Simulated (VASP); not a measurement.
# Ba (Cmcm) in VASP: single point with r2SCAN

Aim: the single point of Ba with r2SCAN.

All numbers are computed with VASP 6.6.1; they aren't measurements. Logs are shortened: lines on timing, memory, paths and dates and some standing lists are left out, and cuts for length are marked.

**1. The cell of the first run**

The structure is orthorhombic, space group Cmcm (No. 63). The conventional cell has a = 7.184 Å, b = 5.034 Å, c = 7.190 Å, α = 90.00°, β = 90.00°, γ = 90.00°. Ba (site symmetry m2m) has 14 Ba at 4.37 to 5.08 Å within 5.7 Å.

**2. Single point, r2SCAN**

Contents of POSCAR:

```
Ba
1.0
    3.5917737300     -2.5169042300      0.0000000000
    3.5917737300      2.5169042300      0.0000000000
    0.0000000000      0.0000000000      7.1900451800
Ba
2
Direct
    0.2532260300      0.7467739700      0.7500000000
    0.7467739700      0.2532260300      0.2500000000
```

Contents of INCAR.step1:

```
PREC     = Accurate       # precision mode
ENCUT    = 520            # plane-wave cutoff, eV
ISMEAR   = -1             # smearing method
SIGMA    = 0.05           # smearing width, eV
LREAL    = False          # projectors in reciprocal space
LASPH    = True           # aspherical terms in the spheres
NELM     = 80             # most SCF steps
NBANDS   = 17             # bands
GGA      = PE             # functional
ALGO     = Normal         # electronic algorithm
EDIFF    = 1E-4           # SCF threshold, eV
LWAVE    = True           # write WAVECAR
LCHARG   = False          # write CHGCAR
```

Contents of INCAR.step2:

```
PREC     = Accurate       # precision mode
ENCUT    = 520            # plane-wave cutoff, eV
EDIFF    = 1E-6           # SCF threshold, eV
ISMEAR   = -1             # smearing method
SIGMA    = 0.05           # smearing width, eV
LREAL    = False          # projectors in reciprocal space
LASPH    = True           # aspherical terms in the spheres
NELM     = 80             # most SCF steps
ALGO     = Normal         # electronic algorithm
ISIF     = 2              # what is computed and relaxed
LWAVE    = False          # write WAVECAR
LCHARG   = True           # write CHGCAR
METAGGA  = R2SCAN         # meta-GGA
LMIXTAU  = True         
LELF     = True           # ELF
LVHAR    = True         
NBANDS   = 17             # bands
ISTART   = 1
```

Contents of KPOINTS:

```
Automatic mesh
0
Gamma
  7 7 4
```

Potentials or basis: VASP PAW PBE potentials, release 64 (Ba_sv).

The run is started by

```
$ cat potpaw_PBE.64/Ba_sv/POTCAR > POTCAR
$ cp INCAR.step1 INCAR
$ mpirun -np 1 vasp_std > vasp.out
$ cp INCAR.step2 INCAR
$ mpirun -np 1 vasp_std > vasp.out
```

OUTCAR:

```text
PREC = Accurate
   ENCUT = 520
   EDIFF = 1E-6
   ISMEAR = -1
   LREAL = False
   LASPH = True
   NELM = 80
   ISIF = 2
   METAGGA = R2SCAN
   ISTART = 1

 ion  position               nearest neighbor table
   1  0.253  0.747  0.750-   2 4.37   2 4.37   2 4.41   2 4.41
   2  0.747  0.253  0.250-   1 4.37   1 4.37   1 4.41   1 4.41

  LATTYP: Found a base centered orthorhombic cell.
 ALAT       =     5.0338084600
 B/A-ratio  =     1.4270601508
 C/A-ratio  =     1.4283509667

  Lattice vectors:

 A1 = (  -3.5917737300,  -2.5169042300,   0.0000000000)
 A2 = (   3.5917737300,  -2.5169042300,   0.0000000000)
 A3 = (   0.0000000000,   0.0000000000,   7.1900451800)

Analysis of symmetry for initial positions (statically):
=====================================================================
 Subroutine PRICEL returns:
 Original cell was already a primitive cell.

 Routine SETGRP: Setting up the symmetry group for a
 base centered orthorhombic supercell.

 Subroutine GETGRP returns: Found  8 space group operations
 (whereof  4 operations were pure point group operations)
 out of a pool of  8 trial point group operations.

The static configuration has the point symmetry C_2h.
 The point group associated with its full space group is D_2h.

Analysis of symmetry for dynamics (positions and initial velocities):
=====================================================================
 Subroutine PRICEL returns:
 Original cell was already a primitive cell.

 Routine SETGRP: Setting up the symmetry group for a
 base centered orthorhombic supercell.

 Subroutine GETGRP returns: Found  8 space group operations
 (whereof  4 operations were pure point group operations)
 out of a pool of  8 trial point group operations.

The dynamic configuration has the point symmetry C_2h.
 The point group associated with its full space group is D_2h.

 Subroutine INISYM returns: Found  8 space group operations
 (whereof  4 operations are pure point group operations),
 and found     1 'primitive' translations

----------------------------------------------------------------------------------------

                                     Primitive cell

  volume of cell :     129.9982

  direct lattice vectors                    reciprocal lattice vectors
     3.591773730 -2.516904230  0.000000000     0.139206987 -0.198656744  0.000000000
     3.591773730  2.516904230  0.000000000     0.139206987  0.198656744  0.000000000
     0.000000000  0.000000000  7.190045180     0.000000000  0.000000000  0.139081184

  length of vectors
     4.385846034  4.385846034  7.190045180     0.242575941  0.242575941  0.139081184

  position of ions in fractional coordinates (direct lattice)
     0.253226030  0.746773970  0.750000000
     0.746773970  0.253226030  0.250000000

  ion indices of the primitive-cell ions
   primitive index   ion index
                 1           1
                 2           2

----------------------------------------------------------------------------------------

 KPOINTS: Automatic mesh

Automatic generation of k-mesh.
 Grid dimensions read from file:
 generate k-points for:    7    7    4

 Generating k-lattice:

  Cartesian coordinates                     Fractional coordinates (reciprocal lattice)
     0.019886712 -0.028379535  0.000000000     0.142857143  0.000000000  0.000000000
     0.019886712  0.028379535  0.000000000     0.000000000  0.142857143  0.000000000
     0.000000000  0.000000000  0.034770296     0.000000000  0.000000000  0.250000000

  Length of vectors
     0.034653706  0.034653706  0.034770296

  Shift w.r.t. Gamma in fractional coordinates (k-lattice)
     0.000000000  0.000000000  0.000000000

 Subroutine IBZKPT returns following result:
 ===========================================

 Found     48 irreducible k-points:

 Following reciprocal coordinates:
            Coordinates               Weight
  0.000000  0.000000  0.000000      1.000000
  0.142857  0.000000  0.000000      4.000000
  0.285714  0.000000  0.000000      4.000000
  0.428571  0.000000  0.000000      4.000000
  0.142857  0.142857  0.000000      2.000000
  0.285714  0.142857  0.000000      4.000000
[... 16 lines left out ...]
  0.428571  0.142857  0.250000      8.000000
 -0.428571  0.142857  0.250000      8.000000
 [... further k-points ...]
   k-points           NKPTS =     48   k-points in BZ     NKDIM =     48   number of bands    NBANDS=     17
   number of dos      NEDOS =    301   number of ions     NIONS =      2
   total plane-waves  NPLWV =  69984
   dimension x,y,z NGX =    36 NGY =   36 NGZ =   54
   dimension x,y,z NGXF=    72 NGYF=   72 NGZF=  108
   ions per type =               2
   NGX,Y,Z   is equivalent  to a cutoff of  13.65, 13.65, 12.49 a.u.
   NGXF,Y,Z  is equivalent  to a cutoff of  27.29, 27.29, 24.97 a.u.
 SYSTEM =  unknown system
   PREC   = accura    normal or accurate (medium, high low for compatibility)
   ISTART =      1    job   : 0-new  1-cont  2-samecut
   ICHARG =      0    charge: 1-file 2-atom 10-const
   ISPIN  =      1    spin polarized calculation?
   LNONCOLLINEAR =      F non collinear calculations
   LSORBIT =      F    spin-orbit coupling
   LASPH  =      T    aspherical Exc in radial PAW
   ENCUT  =  520.0 eV  38.22 Ry    6.18 a.u.   8.15  8.15 13.37*2*pi/ulx,y,z
   NELM   =     80;   NELMIN=  2; NELMDL=  0     # of ELM steps
   EDIFF  = 0.1E-05   stopping-criterion for ELM
   LREAL  =      F    real-space projection
   EDIFFG = 0.1E-04   stopping-criterion for IOM
   NSW    =      0    number of steps for IOM
   IBRION =     -1    ionic relax: 0-MD 1-quasi-New 2-CG
   NFREE  =      0    steps in history (QN), initial steepest desc. (CG)
   ISIF   =      2    stress and relaxation
   ISYM   =      2    0-nonsym 1-usesym 2-fastsym
   POTIM  = 0.5000    time-step for ionic-motion
   TEBEG  =    0.0;   TEEND  =   0.0 temperature during run
   PSTRESS=    0.0 pullay stress
   NELECT =      20.0000    total number of electrons
   NUPDOWN=      -1.0000    fix difference up-down
   EMIN   =  10.00;   EMAX   =-10.00  energy-range for DOS
   EFERMI =   0.00;   METHOD = LEGACY
   ISMEAR =    -1;   SIGMA  =   0.05  broadening in eV -4-tet -1-fermi 0-gaus
   EFERMI_NEDOS =   21; number of points for ismear=-14 and -15
   IALGO  =     38    algorithm
   IMIX   =      4    mixing-type and parameters
     AMIX     =   0.40;   BMIX     =  1.00
     AMIX_MAG =   1.60;   BMIX_MAG =  1.00
  volume/ion in A,a.u.               =      65.00       438.64
  Fermi-wavevector in a.u.,A,eV,Ry     =   0.877214  1.657695 10.469752  0.769505
  Thomas-Fermi vector in A             =   1.997132
   LORBIT       =      0    0 simple, 1 ext, 2 COOP (PROOUT), +10 PAW based schemes
   METAGGA = R2SCAN    functional components
   LHFCALC =     F    Hartree Fock is set to
   AEXX    =    0.0000 exact exchange contribution
   IVDW    =     0    specifies the selected vdW correction
   LEPSILON=     F    determine dielectric tensor
   LRPA    =     F    only Hartree local field effects (RPA)
 non-spin polarized calculation
  energy-cutoff  :      520.00
  volume of cell :      130.00
 maximum number of plane-waves:      3531
 NGX is ok and might be reduce to    36
   NGX = 17   NGY = 17   NGZ = 27

 number of electron      19.9999998 magnetization

 Free energy of the ion-electron system (eV)
  ---------------------------------------------------
  ext. energy  EPLUGINS =         0.00000000
  ---------------------------------------------------
  free energy    TOTEN  =       -52.87211405 eV

  energy without entropy =      -52.85022045  energy(sigma->0) =      -52.86116725

 E-fermi :   1.6022     XC(G=0):  -7.7258

 val. band max:        1.5748609014   @ k =  -0.4286   0.1429   0.0000
 cond. band min:       1.7027066155   @ k =  -0.4286   0.2857   0.2500
 fundamental gap:      0.1278457141
 Fermi energy:         1.6021688753

 k-point     1 :       0.0000    0.0000    0.0000
  band No.  band energies     occupation
      1     -28.3478      2.00000
      2     -28.3072      2.00000
      3     -13.3255      2.00000
      4     -13.0246      2.00000
      5     -12.8983      2.00000
      6     -12.8961      2.00000
[... 9 lines left out ...]
     16       4.9985      0.00000
     17       5.0274      0.00000

 k-point     2 :       0.1429    0.0000    0.0000
  band No.  band energies     occupation
      1     -28.3419      2.00000
      2     -28.3053      2.00000
      3     -13.2976      2.00000
      4     -13.0553      2.00000
      5     -12.9611      2.00000
      6     -12.9253      2.00000
[... 9 lines left out ...]
     16       4.7401      0.00000
     17       4.8796      0.00000

 k-point     3 :       0.2857    0.0000    0.0000
  band No.  band energies     occupation
      1     -28.3275      2.00000
      2     -28.3021      2.00000
      3     -13.2229      2.00000
      4     -13.1554      2.00000
      5     -13.1073      2.00000
      6     -12.9526      2.00000
[... 9 lines left out ...]
     16       4.8584      0.00000
     17       5.2078      0.00000

 k-point     4 :       0.4286    0.0000    0.0000
  band No.  band energies     occupation
      1     -28.3124      2.00000
      2     -28.3031      2.00000
      3     -13.2404      2.00000
      4     -13.2253      2.00000
      5     -13.1242      2.00000
      6     -13.0262      2.00000
[... 9 lines left out ...]
     16       5.0764      0.00000
     17       5.5188      0.00000
[... 343 lines left out ...]
      1     -28.3245      2.00000
      2     -28.3012      2.00000
      3     -13.2323      2.00000
      4     -13.1177      2.00000
      5     -13.0957      2.00000
      6     -12.9841      2.00000
[... 9 lines left out ...]
     16       4.3436      0.00000
     17       4.8797      0.00000

 k-point    23 :       0.4286    0.1429    0.2500
  band No.  band energies     occupation
      1     -28.3128      2.00000
      2     -28.2982      2.00000
      3     -13.2724      2.00000
      4     -13.2354      2.00000
      5     -13.0983      2.00000
      6     -13.0191      2.00000
[... 9 lines left out ...]
     16       4.8984      0.00000
     17       5.5174      0.00000

 k-point    24 :      -0.4286    0.1429    0.2500
  band No.  band energies     occupation
      1     -28.3061      2.00000
      2     -28.3028      2.00000
      3     -13.2740      2.00000
      4     -13.2669      2.00000
      5     -13.0655      2.00000
      6     -13.0553      2.00000
[... 9 lines left out ...]
     16       5.3097      0.00000
     17       5.6541      0.00000

 [... further k-points ...]

------------------------ aborting loop because EDIFF is reached ----------------------------------------

  FORCE on cell =-STRESS in cart. coord.  units (eV):
  Direction    XX          YY          ZZ          XY          YZ          ZX
  --------------------------------------------------------------------------------------
  -------------------------------------------------------------------------------------
  Total        0.0939797      0.1374886      0.0601394      0.0000000     -0.0000000      0.0000000
  in kB        1.1582629      1.6944943      0.7411953      0.0000000     -0.0000000      0.0000000
  external PRESSURE =       1.1979842 kB  Pullay stress =       0.0000000 kB

 VOLUME and BASIS-vectors are now :
 -----------------------------------------------------------------------------
  energy-cutoff  :      520.00
  volume of cell :      130.00
      direct lattice vectors                 reciprocal lattice vectors
     3.591773730 -2.516904230  0.000000000     0.139206987 -0.198656744  0.000000000
     3.591773730  2.516904230  0.000000000     0.139206987  0.198656744  0.000000000
     0.000000000  0.000000000  7.190045180     0.000000000  0.000000000  0.139081184

 POSITION                                       TOTAL-FORCE (eV/Angst)
 -----------------------------------------------------------------------------------
      3.59177      1.24221      5.39253         0.000000      0.019348     -0.000000
      3.59177     -1.24221      1.79751         0.000000     -0.019348      0.000000
 -----------------------------------------------------------------------------------
    total drift:                                0.000000     -0.000000     -0.000000

  FREE ENERGIE OF THE ION-ELECTRON SYSTEM (eV)
  ---------------------------------------------------
  free  energy   TOTEN  =       -52.8721140532 eV

  energy  without entropy=      -52.8502204458  energy(sigma->0) =      -52.86116725
```

Wall time 7.6 min (1 thread of Intel Xeon Platinum 8375C at 2.90GHz (Ice Lake), shared host); peak memory 0.32 GiB.

What came out:

| Item | Value |
| --- | --- |
| Free energy | -52.8721 eV |
| Pressure | 0.1 GPa |
| Largest force | 0.019 eV/Å |
| Band gap on the k mesh | zero (bands 10 and 11 overlap by 0.95 eV) |

Forces in eV/Å, atoms in the order of the input:
```
Ba   0.000  0.019  0.000
Ba   0.000 -0.019  0.000
```

Caveat: the PAW data sets were made with another functional, which shifts forces and pressure a little; spin-orbit coupling is left out, which moves the levels of the heavy elements.
